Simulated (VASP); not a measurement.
# BP: quasiparticle gap under strain, part 2 of 4

Wanted: the deformation potential of the gap of BP, from G0W0. The cell is of the zinc-blende type, one of the forms listed for this formula. The start is a cell from a database of measured crystal structures.

VASP 6.6.1, plane waves and PAW; the level of theory is named at each step.

So far, gap on the k-mesh (eV): step 3 (empty bands) 1.33.

### Step 4. G0W0

This step: G0W0 on PBE; plane waves and PAW (P_GW, B_GW) (VASP 6.6.1).

G0W0 keeps orbitals and screening fixed and shifts each of the lowest NBANDSGW levels once.

INCAR reads:

```
SYSTEM = BP
PREC = Accurate
ENCUT = 340
ISMEAR = 0
SIGMA = 0.01
LREAL = .FALSE.
GGA = PE
NBANDS = 104
ALGO = EVGW0
NELMGW = 1
ENCUTGW = 150
NOMEGA = 48
PRECFOCK = Fast
NBANDSGW = 16
LWAVE = .FALSE.
LCHARG = .FALSE.
```

POSCAR reads:

```
BP
1.0
    0.0000000000      2.2690000000      2.2690000000
    2.2690000000      0.0000000000      2.2690000000
    2.2690000000      2.2690000000      0.0000000000
P B
1 1
Direct
    0.7500000000      0.7500000000      0.7500000000
    0.0000000000      0.0000000000      0.0000000000
```

KPOINTS reads:

```
Automatic mesh
0
Gamma
6 6 6
0 0 0
```

PAW data sets: P_GW and B_GW (PBE family, release 64).

Launch:

```
> mpirun -np 8 vasp_std
```

Output:

```text
[banner, memory and clock lines left out]
running    8 mpi-ranks, on    1 nodes
 distrk:  each k-point on    8 cores,    1 groups
 distr:  one band on    1 cores,    8 groups

 POSCAR found type information on POSCAR P B
 POSCAR found :  2 types and       2 ions
 [... a notice as in an earlier step ...]

|                                                                             |
|           W    W    AA    RRRRR   N    N  II  N    N   GGGG   !!!           |
|           W    W   A  A   R    R  NN   N  II  NN   N  G    G  !!!           |
|           W    W  A    A  R    R  N N  N  II  N N  N  G       !!!           |
|           W WW W  AAAAAA  RRRRR   N  N N  II  N  N N  G  GGG   !            |
|           WW  WW  A    A  R   R   N   NN  II  N   NN  G    G                |
|           W    W  A    A  R    R  N    N  II  N    N   GGGG   !!!           |
|                                                                             |
|     The default for ENCUTGWSOFT is different in this version of VASP.       |
|     please manually set ENCUTGWSOFT =150 in the INCAR file.                 |
|                                                                             |

 LDA part: xc-table for (Slater+PW92), standard interpolation
 found WAVECAR, reading the header
 POSCAR, INCAR and KPOINTS ok, starting setup
 FFT: planning ... GRIDC
 FFT: planning ... GRID_SOFT
 FFT: planning ... GRID
 reading WAVECAR
 the WAVECAR file was read successfully
 initial charge from wavefunction
 available memory per node:     64.47 GB, setting MAXMEM to     66018

 The Fermi energy was updated, please check that it is located mid-gap
 values below the HOMO (VB) or above the LUMO (CB) will cause erroneous energies
 E-fermi :   7.8053

 calculate exact exchange contribution
 the WAVEDER file was read successfully
energies w=
    0.000    0.000    0.597    0.000    1.191    0.000    1.781    0.000
    2.364    0.000    2.939    0.000    3.503    0.000    4.058    0.000
    4.602    0.000    5.136    0.000    5.661    0.000    6.177    0.000
    6.686    0.000    7.189    0.000    7.687    0.000    8.183    0.000
    8.678    0.000    9.174    0.000    9.674    0.000   10.181    0.000
   10.696    0.000   11.222    0.000   11.763    0.000   12.322    0.000
   12.903    0.000   13.511    0.000   14.152    0.000   14.831    0.000
   15.557    0.000   16.337    0.000   17.184    0.000   18.110    0.000
   19.132    0.000   20.272    0.000   21.557    0.000   23.023    0.000
   24.716    0.000   26.703    0.000   29.072    0.000   31.951    0.000
   35.534    0.000   40.117    0.000   46.189    0.000   54.608    0.000
   67.042    0.000   87.201    0.000  125.372    0.000  224.576    0.000
 responsefunction array rank=     120
 LDA part: xc-table for (Slater+PW92), standard interpolation

 min. memory requirement per mpi rank    105.1 MB, per node    840.7 MB

 allocating   6 responsefunctions rank=   120
 shmem allocating  48 responsefunctions rank=   120
 response function shared by NCSHMEM nodes    1
 Doing            6  frequencies on each core in blocks of           48
NQ=   1    0.0000    0.0000    0.0000,
|.........|.........|.........|.........|.........|.........|.........|.........
 performed        226000 updates of chi_q(r,r)
 total number of BLAS operations         23.09 Gflops
NQ=   2    0.1667    0.0000    0.0000,
|.........|.........|.........|.........|.........|.........|.........|.........
 performed        678000 updates of chi_q(r,r)
 total number of BLAS operations         55.75 Gflops
NQ=   3    0.3333    0.0000    0.0000,
|.........|.........|.........|.........|.........|.........|.........|.........
 performed       1130000 updates of chi_q(r,r)
 total number of BLAS operations         90.51 Gflops
NQ=   4    0.5000    0.0000    0.0000,
|.........|.........|.........|.........|.........|.........|.........|.........
 performed       1502000 updates of chi_q(r,r)
 total number of BLAS operations        114.64 Gflops
NQ=   5    0.1667    0.1667    0.0000,
|.........|.........|.........|.........|.........|.........|.........|.........
 performed       1954000 updates of chi_q(r,r)
 total number of BLAS operations        148.69 Gflops
NQ=   6    0.3333    0.1667    0.0000,
|.........|.........|.........|.........|.........|.........|.........|.........
 performed       2692000 updates of chi_q(r,r)
 total number of BLAS operations        204.29 Gflops
NQ=   7    0.5000    0.1667    0.0000,
|.........|.........|.........|.........|.........|.........|.........|.........
 performed       3430000 updates of chi_q(r,r)
 total number of BLAS operations        255.39 Gflops
NQ=   8   -0.3333    0.1667    0.0000,
|.........|.........|.........|.........|.........|.........|.........|.........
 performed       4168000 updates of chi_q(r,r)
 total number of BLAS operations        313.30 Gflops
NQ=   9   -0.1667    0.1667    0.0000,
|.........|.........|.........|.........|.........|.........|.........|.........
 performed       4800000 updates of chi_q(r,r)
 total number of BLAS operations        358.93 Gflops
NQ=  10    0.3333    0.3333    0.0000,
|.........|.........|.........|.........|.........|.........|.........|.........
 performed       5252000 updates of chi_q(r,r)
 total number of BLAS operations        392.28 Gflops
NQ=  11    0.5000    0.3333    0.0000,
|.........|.........|.........|.........|.........|.........|.........|.........
 performed       5990000 updates of chi_q(r,r)
 total number of BLAS operations        450.19 Gflops
NQ=  12   -0.3333    0.3333    0.0000,
|.........|.........|.........|.........|.........|.........|.........|.........
 performed       6622000 updates of chi_q(r,r)
 total number of BLAS operations        501.77 Gflops
NQ=  13    0.5000    0.5000    0.0000,
|.........|.........|.........|.........|.........|.........|.........|.........
 performed       6947000 updates of chi_q(r,r)
 total number of BLAS operations        523.84 Gflops
NQ=  14    0.5000    0.3333    0.1667,
|.........|.........|.........|.........|.........|.........|.........|.........
 performed       7785000 updates of chi_q(r,r)
 total number of BLAS operations        584.37 Gflops
NQ=  15   -0.3333    0.3333    0.1667,
|.........|.........|.........|.........|.........|.........|.........|.........
 performed       8570000 updates of chi_q(r,r)
 total number of BLAS operations        644.70 Gflops
NQ=  16   -0.3333    0.5000    0.1667,
|.........|.........|.........|.........|.........|.........|.........|.........
 performed       9205000 updates of chi_q(r,r)
 total number of BLAS operations        699.68 Gflops
 resolving degeneracies of screened two electron integrals

 calculate QP shifts <psi_nk| G(iteration)W_0 |psi_nk>: iteration 1
 entering main loop
```

Elapsed: 40 s, on 8 MPI ranks of Intel Xeon Platinum 8259CL at 2.50GHz (Skylake/Cascade Lake), shared host; peak memory 1.3 GiB.

Parts of OUTCAR (step 4):

```text
The static configuration has the point symmetry T_d .

 Found     16 irreducible k-points:

   k-points           NKPTS =     16   k-points in BZ     NKDIM =    216   number of bands    NBANDS=    104

   NELECT =       8.0000    total number of electrons

 E-fermi :   7.8053

 QP shifts <psi_nk| G(iteration)W_0 |psi_nk>: iteration 1
 for sc-GW calculations column KS-energies equals QP-energies in previous step
 and V_xc(KS)=  KS-energies - (<T + V_ion + V_H > + <T+V_H+V_ion>^1  + <V_x>^1)
 k-point   1 :       0.0000    0.0000    0.0000
  band No.  KS-energies  QP-energies   sigma(KS)   V_xc(KS)     V^pw_x(r,r')   Z            occupation Imag(sigma)
      1      -8.3243      -9.1324     -13.2182     -12.0592     -20.4831       0.6972       2.0000       1.4065
      2       7.1395       6.6128     -13.9734     -13.3042     -14.9313       0.7872       2.0000       0.0730
      3       7.1395       6.6128     -13.9734     -13.3042     -14.9313       0.7872       2.0000       0.0730
      4       7.1395       6.6128     -13.9734     -13.3042     -14.9313       0.7872       2.0000       0.0730
      5      10.5408      10.9170     -11.5974     -12.0776      -7.1361       0.7834       0.0000      -0.0665
      6      10.5408      10.9170     -11.5974     -12.0776      -7.1361       0.7834       0.0000      -0.0665
      7      10.5408      10.9170     -11.5974     -12.0776      -7.1361       0.7834       0.0000      -0.0665
      8      14.5124      14.8842     -12.2699     -12.7644      -6.2284       0.7521       0.0000      -0.1639
    ...

 k-point   2 :       0.1667    0.0000    0.0000
  band No.  KS-energies  QP-energies   sigma(KS)   V_xc(KS)     V^pw_x(r,r')   Z            occupation Imag(sigma)
      1      -7.8264      -8.6342     -13.2493     -12.1007     -20.3329       0.7033       2.0000       1.3342
      2       4.3046       3.6463     -13.5459     -12.6890     -15.4304       0.7681       2.0000       0.0970
      3       6.4757       5.9265     -13.8188     -13.1179     -14.9503       0.7835       2.0000       0.0749
      4       6.4757       5.9265     -13.8188     -13.1179     -14.9503       0.7835       2.0000       0.0749
      5      11.1567      11.4925     -11.7413     -12.1714      -7.0756       0.7807       0.0000      -0.0735
      6      11.4438      11.8472     -11.7137     -12.2330      -6.9716       0.7769       0.0000      -0.0767
      7      11.4438      11.8472     -11.7137     -12.2330      -6.9716       0.7769       0.0000      -0.0767
      8      15.8049      16.1810     -12.1111     -12.6159      -5.7626       0.7450       0.0000      -0.2196
    ...

 k-point   3 :       0.3333    0.0000    0.0000
  band No.  KS-energies  QP-energies   sigma(KS)   V_xc(KS)     V^pw_x(r,r')   Z            occupation Imag(sigma)
      1      -6.4090      -7.1962     -13.3571     -12.2590     -19.9345       0.7169       2.0000       1.1184
      2       0.4080      -0.3527     -13.2438     -12.2039     -16.8612       0.7314       2.0000       0.2404
      3       5.6732       5.0704     -13.8152     -13.0390     -15.3022       0.7766       2.0000       0.0813
      4       5.6732       5.0704     -13.8152     -13.0390     -15.3022       0.7766       2.0000       0.0813
      5      11.0303      11.3241     -11.7293     -12.1054      -6.9528       0.7813       0.0000      -0.0781
      6      11.9922      12.3992     -11.3331     -11.8568      -6.3576       0.7773       0.0000      -0.0891
      7      11.9922      12.3992     -11.3331     -11.8568      -6.3576       0.7773       0.0000      -0.0891
      8      17.2556      17.5160     -10.7237     -11.0700      -4.0784       0.7518       0.0000      -0.3130
    ...

[... 7 parts as in an earlier step ...]

[... 5 further parts left out ...]
```

This step gave:

- quasiparticle gap on the mesh: 1.988 eV
- smallest direct quasiparticle gap on the mesh: 4.304 eV
- gap of the starting orbitals on the mesh: 1.332 eV

GW takes the gap from 1.332 to 1.988 eV. The mesh misses a band edge: at the starting level the path gave a gap 0.10 eV smaller. The value holds for 104 bands, ENCUTGW = 150 eV and this mesh, and isn't shown to be converged in them.

### Step 5. Ground state of a strained cell, scale 0.94

This step: PBE; plane waves and PAW (P_GW, B_GW) (VASP 6.6.1).

The volume is scaled by 0.94, at the same cutoff, mesh and band count, and the chain is run again.

INCAR reads:

```
SYSTEM = BP
PREC = Accurate
ENCUT = 340
EDIFF = 1E-08
NELM = 100
ISMEAR = 0
SIGMA = 0.01
LREAL = .FALSE.
ALGO = Normal
GGA = PE
NBANDS = 10
LORBIT = 11
LWAVE = .TRUE.
LCHARG = .FALSE.
KPAR = 8
```

POSCAR reads:

```
BP
1.0
    0.0000000000      2.2226808807      2.2226808807
    2.2226808807      0.0000000000      2.2226808807
    2.2226808807      2.2226808807      0.0000000000
P B
1 1
Direct
    0.7500000000      0.7500000000      0.7500000000
    0.0000000000      0.0000000000      0.0000000000
```

KPOINTS is that of step 4.

Launch:

```
> mpirun -np 8 vasp_std
```

Output:

```text
[banner, memory and clock lines left out]
running    8 mpi-ranks, on    1 nodes
 distrk:  each k-point on    1 cores,    8 groups
 distr:  one band on    1 cores,    1 groups

 POSCAR found type information on POSCAR P B
 POSCAR found :  2 types and       2 ions
 [... a notice as in an earlier step ...]

 LDA part: xc-table for (Slater+PW92), standard interpolation
 POSCAR, INCAR and KPOINTS ok, starting setup
 FFT: planning ... GRIDC
 FFT: planning ... GRID_SOFT
 FFT: planning ... GRID
 WAVECAR not read
 entering main loop
       N       E                     dE             d eps       ncg     rms          rms(c)
DAV:   1     0.112695191790E+02    0.11270E+02   -0.34305E+03   322   0.596E+02
DAV:   2    -0.130488417539E+02   -0.24318E+02   -0.23204E+02   538   0.130E+02
DAV:   3    -0.137014705842E+02   -0.65263E+00   -0.65144E+00   408   0.192E+01
DAV:   4    -0.137082934194E+02   -0.68228E-02   -0.68213E-02   474   0.243E+00
DAV:   5    -0.137084050754E+02   -0.11166E-03   -0.11165E-03   410   0.238E-01    0.485E+00
DAV:   6    -0.129479444253E+02    0.76046E+00   -0.17737E+00   498   0.788E+00    0.217E+00
DAV:   7    -0.128361903700E+02    0.11175E+00   -0.27524E-01   482   0.311E+00    0.793E-01
DAV:   8    -0.128256659576E+02    0.10524E-01   -0.32120E-02   424   0.113E+00    0.920E-02
DAV:   9    -0.128260138167E+02   -0.34786E-03   -0.66537E-04   376   0.200E-01    0.486E-02
DAV:  10    -0.128261653388E+02   -0.15152E-03   -0.21834E-04   378   0.112E-01    0.107E-02
DAV:  11    -0.128261655491E+02   -0.21021E-06   -0.11562E-05   506   0.229E-02    0.384E-03
DAV:  12    -0.128261664399E+02   -0.89081E-06   -0.16769E-06   368   0.106E-02    0.725E-04
DAV:  13    -0.128261662776E+02    0.16228E-06   -0.82863E-08   454   0.189E-03    0.217E-04
DAV:  14    -0.128261662816E+02   -0.40646E-08   -0.47954E-09   298   0.530E-04
   1 F= -.12826166E+02 E0= -.12826166E+02  d E =-.260380E-40
 writing wavefunctions
```

Elapsed: 1.8 s, on 8 MPI ranks; peak memory 0.93 GiB.

OUTCAR, selected parts (step 5):

```text
   ENCUT  =  340.0 eV  24.99 Ry    5.00 a.u.   4.73  4.73  4.73*2*pi/ulx,y,z

   NELECT =       8.0000    total number of electrons

 E-fermi :   7.9590

 k-point     1 :       0.0000    0.0000    0.0000
  band No.  band energies     occupation
      1      -8.1589      2.00000
      2       7.8674      2.00000
      3       7.8674      2.00000
      4       7.8674      2.00000
      5      11.3690      0.00000
      6      11.3690      0.00000
      7      11.3690      0.00000
      8      16.2033      0.00000
      9      19.8365      0.00000
    ...

  Total        1.6657133      1.6657133      1.6657133      0.0000000      0.0000000     -0.0000000
  in kB      121.5204862    121.5204862    121.5204862      0.0000000      0.0000000     -0.0000000
  external PRESSURE =     121.5204862 kB  Pullay stress =       0.0000000 kB

 POSITION                                       TOTAL-FORCE (eV/Angst)
 -----------------------------------------------------------------------------------
      3.33402      3.33402      3.33402         0.000000      0.000000      0.000000
      0.00000      0.00000      0.00000        -0.000000     -0.000000     -0.000000
 -----------------------------------------------------------------------------------
    total drift:                                0.000000      0.000000      0.000000

  FREE ENERGIE OF THE ION-ELECTRON SYSTEM (eV)
  ---------------------------------------------------
  free  energy   TOTEN  =       -12.8261662816 eV

  energy  without entropy=      -12.8261662816  energy(sigma->0) =      -12.82616628

[... 4 parts as in an earlier step ...]

[... 12 further parts left out ...]
```

This step gave:

```
free energy (TOTEN)            : -12.83 eV
Fermi energy                   : 7.959 eV
pressure                       : 12.15 GPa
gap on the k-mesh              : 1.205 eV
least direct gap on the k-mesh : 3.502 eV
```

The run ends at a pressure of 12.15 GPa.

### Step 6. Empty bands, scale 0.94

The empty bands are made again, for the run that follows.

INCAR reads:

```
SYSTEM = BP
PREC = Accurate
ENCUT = 340
ISMEAR = 0
SIGMA = 0.01
LREAL = .FALSE.
GGA = PE
NBANDS = 104
ALGO = Exact
NELM = 1
LWAVE = .TRUE.
LCHARG = .FALSE.
LOPTICS = .TRUE.
NEDOS = 1000
CSHIFT = 0.1
```

POSCAR is that of step 5.

KPOINTS is that of step 5.

Launch:

```
> mpirun -np 8 vasp_std
```

Output:

```text
[... set-up lines as in an earlier step ...]
 entering main loop
       N       E                     dE             d eps       ncg     rms          rms(c)
DIA:   1    -0.128261662712E+02   -0.12826E+02    0.00000E+00     0   0.000E+00
   1 F= -.12826166E+02 E0= -.12826166E+02  d E =-.361712E-14
 writing wavefunctions
 optical routines
 imaginary and real dielectric function
 recalculating local potential from charge density
 direction            1
 direction            2
 direction            3
```

Run time: 2 s. Hardware: 8 MPI ranks; peak memory 0.85 GiB.

From OUTCAR (step 6):

```text
  Total        1.6657602      1.6657602      1.6657602      0.0000000      0.0000000      0.0000000
  in kB      121.5239070    121.5239070    121.5239070      0.0000000      0.0000000      0.0000000
  external PRESSURE =     121.5239070 kB  Pullay stress =       0.0000000 kB

 POSITION                                       TOTAL-FORCE (eV/Angst)
 -----------------------------------------------------------------------------------
      3.33402      3.33402      3.33402        -0.000000     -0.000000      0.000000
      0.00000      0.00000      0.00000         0.000000      0.000000     -0.000000
 -----------------------------------------------------------------------------------
    total drift:                                0.000000      0.000000      0.000000

  FREE ENERGIE OF THE ION-ELECTRON SYSTEM (eV)
  ---------------------------------------------------
  free  energy   TOTEN  =       -12.8261662712 eV

  energy  without entropy=      -12.8261662712  energy(sigma->0) =      -12.82616627

[... 2 parts as in an earlier step ...]

[... 1 further part left out ...]
[key lines of the parts left out:]
E-fermi :   7.9162
```

(Part 2 of 4 ends here.)

[Lines on the potential files, build, host, timing and source positions are cut from VASP's logs without a mark.]

[Logs are printed without paths, hosts, clocks, repeated set-up lines and the standing remarks that a program may print on its own settings, such as how far it seeks lower states.]

[Hosts, paths, dates, database ids (printed as entryN), source tags and the programs' standing remarks are cut or masked in the printed files.]

[Pressures printed for these runs are not shown converged in the cutoff: they can be off by several GPa and have the wrong sign.]

[In band tables of VASP the shares of atoms and orbitals are scaled to a sum of 1 inside the atoms' spheres.]
